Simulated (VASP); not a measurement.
# LaAs (Fm-3m) in VASP: further runs, part 2 of 2

VASP 6.6.1. Earlier steps stand in the parts before.

## Step 3: Single point, PBEsol

Contents of INCAR:

```
SYSTEM = LaAs
PREC     = Accurate       ! precision mode
ENCUT    = 520            ! plane-wave cutoff, eV
EDIFF    = 1E-6           ! SCF threshold, eV
ISMEAR   = -1             ! smearing method
SIGMA    = 0.1            ! smearing width, eV
LREAL    = .FALSE.        ! projectors in reciprocal space
LASPH    = .TRUE.         ! aspherical terms in the spheres
NELM     = 80             ! most SCF steps
ALGO     = Normal         ! electronic algorithm
ISIF     = 2              ! what is computed and relaxed
LWAVE    = .FALSE.        ! write WAVECAR
LCHARG   = .FALSE.        ! write CHGCAR
GGA      = PS             ! functional
NBANDS   = 15             ! bands
```

Contents of KPOINTS:

```
Automatic mesh
0
G
  9 9 9
  0 0 0
```

Contents of POSCAR:

```
LaAs
1.0
    0.0000000000      3.0755000000      3.0755000000
    3.0755000000      0.0000000000      3.0755000000
    3.0755000000      3.0755000000      0.0000000000
La As
1 1
Direct
    0.5000000000      0.5000000000      0.5000000000
    0.0000000000      0.0000000000      0.0000000000
```

Potentials or basis: VASP PAW PBE potentials, release 64 (La, As).

On the command line:

```bash
$ cat potpaw_PBE.64/La/POTCAR potpaw_PBE.64/As/POTCAR > POTCAR
$ mpirun -np 1 vasp_std > vasp.out
```

OUTCAR:

```text
SYSTEM = LaAs
   PREC = Accurate
   ENCUT = 520
   EDIFF = 1E-6
   ISMEAR = -1
   LREAL = .FALSE.
   LASPH = .TRUE.
   NELM = 80
   ISIF = 2
   GGA = PS

 ion  position               nearest neighbor table
   1  0.500  0.500  0.500-   2 3.08   2 3.08   2 3.08   2 3.08   2 3.08   2 3.08
   2  0.000  0.000  0.000-   1 3.08   1 3.08   1 3.08   1 3.08   1 3.08   1 3.08

  LATTYP: Found a face centered cubic cell.
 ALAT       =     6.1510000000

  Lattice vectors:

 A1 = (   0.0000000000,   3.0755000000,   3.0755000000)
 A2 = (   3.0755000000,   0.0000000000,   3.0755000000)
 A3 = (   3.0755000000,   3.0755000000,   0.0000000000)

Analysis of symmetry for initial positions (statically):
=====================================================================
 Subroutine PRICEL returns:
 Original cell was already a primitive cell.

 Routine SETGRP: Setting up the symmetry group for a
 face centered cubic supercell.

 Subroutine GETGRP returns: Found 48 space group operations
 (whereof 48 operations were pure point group operations)
 out of a pool of 48 trial point group operations.

The static configuration has the point symmetry O_h .

Analysis of symmetry for dynamics (positions and initial velocities):
=====================================================================
 Subroutine PRICEL returns:
 Original cell was already a primitive cell.

 Routine SETGRP: Setting up the symmetry group for a
 face centered cubic supercell.

 Subroutine GETGRP returns: Found 48 space group operations
 (whereof 48 operations were pure point group operations)
 out of a pool of 48 trial point group operations.

The dynamic configuration has the point symmetry O_h .

 Subroutine INISYM returns: Found 48 space group operations
 (whereof 48 operations are pure point group operations),
 and found     1 'primitive' translations

----------------------------------------------------------------------------------------

                                     Primitive cell

  volume of cell :      58.1805

  direct lattice vectors                    reciprocal lattice vectors
     0.000000000  3.075500000  3.075500000    -0.162575191  0.162575191  0.162575191
     3.075500000  0.000000000  3.075500000     0.162575191 -0.162575191  0.162575191
     3.075500000  3.075500000  0.000000000     0.162575191  0.162575191 -0.162575191

  length of vectors
     4.349413811  4.349413811  4.349413811     0.281588491  0.281588491  0.281588491

  position of ions in fractional coordinates (direct lattice)
     0.500000000  0.500000000  0.500000000
     0.000000000  0.000000000  0.000000000

  ion indices of the primitive-cell ions
   primitive index   ion index
                 1           1
                 2           2

----------------------------------------------------------------------------------------

 KPOINTS: Automatic mesh

Automatic generation of k-mesh.
 Grid dimensions read from file:
 generate k-points for:    9    9    9

 Generating k-lattice:

  Cartesian coordinates                     Fractional coordinates (reciprocal lattice)
    -0.018063910  0.018063910  0.018063910     0.111111111  0.000000000  0.000000000
     0.018063910 -0.018063910  0.018063910     0.000000000  0.111111111  0.000000000
     0.018063910  0.018063910 -0.018063910     0.000000000  0.000000000  0.111111111

  Length of vectors
     0.031287610  0.031287610  0.031287610

  Shift w.r.t. Gamma in fractional coordinates (k-lattice)
     0.000000000  0.000000000  0.000000000

 Subroutine IBZKPT returns following result:
 ===========================================

 Found     35 irreducible k-points:

 Following reciprocal coordinates:
            Coordinates               Weight
  0.000000  0.000000  0.000000      1.000000
  0.111111  0.000000  0.000000      8.000000
  0.222222  0.000000  0.000000      8.000000
  0.333333  0.000000  0.000000      8.000000
  0.444444  0.000000  0.000000      8.000000
  0.111111  0.111111  0.000000      6.000000
[... 16 lines left out ...]
 -0.333333  0.333333  0.000000     12.000000
  0.444444  0.444444  0.000000      6.000000
 [... further k-points ...]
   k-points           NKPTS =     35   k-points in BZ     NKDIM =     35   number of bands    NBANDS=     15
   number of dos      NEDOS =    301   number of ions     NIONS =      2
   total plane-waves  NPLWV =  32768
   dimension x,y,z NGX =    32 NGY =   32 NGZ =   32
   dimension x,y,z NGXF=    64 NGYF=   64 NGZF=   64
   ions per type =               1   1
   NGX,Y,Z   is equivalent  to a cutoff of  12.23, 12.23, 12.23 a.u.
   NGXF,Y,Z  is equivalent  to a cutoff of  24.46, 24.46, 24.46 a.u.
 SYSTEM =  LaAs
   PREC   = accura    normal or accurate (medium, high low for compatibility)
   ISTART =      0    job   : 0-new  1-cont  2-samecut
   ICHARG =      2    charge: 1-file 2-atom 10-const
   ISPIN  =      1    spin polarized calculation?
   LNONCOLLINEAR =      F non collinear calculations
   LSORBIT =      F    spin-orbit coupling
   LASPH  =      T    aspherical Exc in radial PAW
   ENCUT  =  520.0 eV  38.22 Ry    6.18 a.u.   8.09  8.09  8.09*2*pi/ulx,y,z
   NELM   =     80;   NELMIN=  2; NELMDL= -5     # of ELM steps
   EDIFF  = 0.1E-05   stopping-criterion for ELM
   LREAL  =      F    real-space projection
   EDIFFG = 0.1E-04   stopping-criterion for IOM
   NSW    =      0    number of steps for IOM
   IBRION =     -1    ionic relax: 0-MD 1-quasi-New 2-CG
   NFREE  =      0    steps in history (QN), initial steepest desc. (CG)
   ISIF   =      2    stress and relaxation
   ISYM   =      2    0-nonsym 1-usesym 2-fastsym
   POTIM  = 0.5000    time-step for ionic-motion
   TEBEG  =    0.0;   TEEND  =   0.0 temperature during run
   PSTRESS=    0.0 pullay stress
   NELECT =      16.0000    total number of electrons
   NUPDOWN=      -1.0000    fix difference up-down
   EMIN   =  10.00;   EMAX   =-10.00  energy-range for DOS
   EFERMI =   0.00;   METHOD = LEGACY
   ISMEAR =    -1;   SIGMA  =   0.10  broadening in eV -4-tet -1-fermi 0-gaus
   EFERMI_NEDOS =   21; number of points for ismear=-14 and -15
   IALGO  =     38    algorithm
   IMIX   =      4    mixing-type and parameters
     AMIX     =   0.40;   BMIX     =  1.00
     AMIX_MAG =   1.60;   BMIX_MAG =  1.00
  volume/ion in A,a.u.               =      29.09       196.31
  Fermi-wavevector in a.u.,A,eV,Ry     =   1.064606  2.011814 15.420665  1.133387
  Thomas-Fermi vector in A             =   2.200131
   LORBIT       =      0    0 simple, 1 ext, 2 COOP (PROOUT), +10 PAW based schemes
   GGA     = PS    functional components
   LHFCALC =     F    Hartree Fock is set to
   AEXX    =    0.0000 exact exchange contribution
   IVDW    =     0    specifies the selected vdW correction
   LEPSILON=     F    determine dielectric tensor
   LRPA    =     F    only Hartree local field effects (RPA)
 non-spin polarized calculation
  energy-cutoff  :      520.00
  volume of cell :       58.18
 maximum number of plane-waves:      1584
   NGX = 17   NGY = 17   NGZ = 17

 number of electron      16.0000001 magnetization

 Free energy of the ion-electron system (eV)
  ---------------------------------------------------
  ext. energy  EPLUGINS =         0.00000000
  ---------------------------------------------------
  free energy    TOTEN  =       -13.53265835 eV

  energy without entropy =      -13.52340384  energy(sigma->0) =      -13.52803109

 E-fermi :   5.9142     XC(G=0):  -9.7784

 val. band max:        5.7887167939   @ k =   0.1111   0.1111   0.0000
 cond. band min:       5.9829210265   @ k =   0.3333   0.3333   0.0000
 fundamental gap:      0.1942042326
 Fermi energy:         5.9142485661

 k-point     1 :       0.0000    0.0000    0.0000
  band No.  band energies     occupation
      1     -26.1452      2.00000
      2      -9.7035      2.00000
      3      -9.7035      2.00000
      4      -9.7035      2.00000
      5      -4.0113      2.00000
      6       5.9898      0.63909
      7       5.9898      0.63909
      8       5.9898      0.63909
      9       7.4798      0.00000
     10       7.4798      0.00000
     11       7.4798      0.00000
     12       8.3202      0.00000
     13       8.3844      0.00000
     14       8.3844      0.00000
     15       8.8519      0.00000
[... 397 lines left out ...]
 k-point    24 :       0.4444    0.4444    0.0000
  band No.  band energies     occupation
      1     -26.0960      2.00000
      2     -10.1185      2.00000
      3      -9.8655      2.00000
      4      -9.8655      2.00000
      5      -3.6134      2.00000
      6       4.5835      2.00000
      7       5.6692      1.84115
      8       5.6692      1.84115
      9       5.7094      1.77156
     10       8.5803      0.00000
     11       8.6165      0.00000
     12       8.6793      0.00000
     13       8.6793      0.00000
     14       8.7819      0.00000
     15       9.2278      0.00000

 [... further k-points ...]
[... 5 lines left out ...]
  --------------------------------------------------------------------------------------
  -------------------------------------------------------------------------------------
  Total       -0.4942457     -0.4942457     -0.4942457      0.0000000      0.0000000     -0.0000000
  in kB      -13.6105680    -13.6105680    -13.6105680      0.0000000      0.0000000     -0.0000000
  external PRESSURE =     -13.6105680 kB  Pullay stress =       0.0000000 kB

 VOLUME and BASIS-vectors are now :
 -----------------------------------------------------------------------------
  energy-cutoff  :      520.00
  volume of cell :       58.18
      direct lattice vectors                 reciprocal lattice vectors
     0.000000000  3.075500000  3.075500000    -0.162575191  0.162575191  0.162575191
     3.075500000  0.000000000  3.075500000     0.162575191 -0.162575191  0.162575191
     3.075500000  3.075500000  0.000000000     0.162575191  0.162575191 -0.162575191

 POSITION                                       TOTAL-FORCE (eV/Angst)
 -----------------------------------------------------------------------------------
      3.07550      3.07550      3.07550         0.000000      0.000000      0.000000
      0.00000      0.00000      0.00000        -0.000000     -0.000000     -0.000000
 -----------------------------------------------------------------------------------
    total drift:                                0.000000     -0.000000      0.000000

  FREE ENERGIE OF THE ION-ELECTRON SYSTEM (eV)
  ---------------------------------------------------
  free  energy   TOTEN  =       -13.5326583460 eV

  energy  without entropy=      -13.5234038363  energy(sigma->0) =      -13.52803109
```

Run time: 18 s. Hardware: 1 thread of AMD EPYC 9R45 (Zen 5), shared host; peak memory 0.17 GiB.

What came out:

```
Free energy            : -13.5327 eV
Pressure               : -1.4 GPa
Band gap on the k mesh : zero (band 8 reaches 5.99 eV, above the bottom of band 9 at 5.71 eV)
```

Caveat: the PAW data sets were made with another functional, which shifts forces and pressure a little; spin-orbit coupling is left out, which moves the levels of the heavy elements.
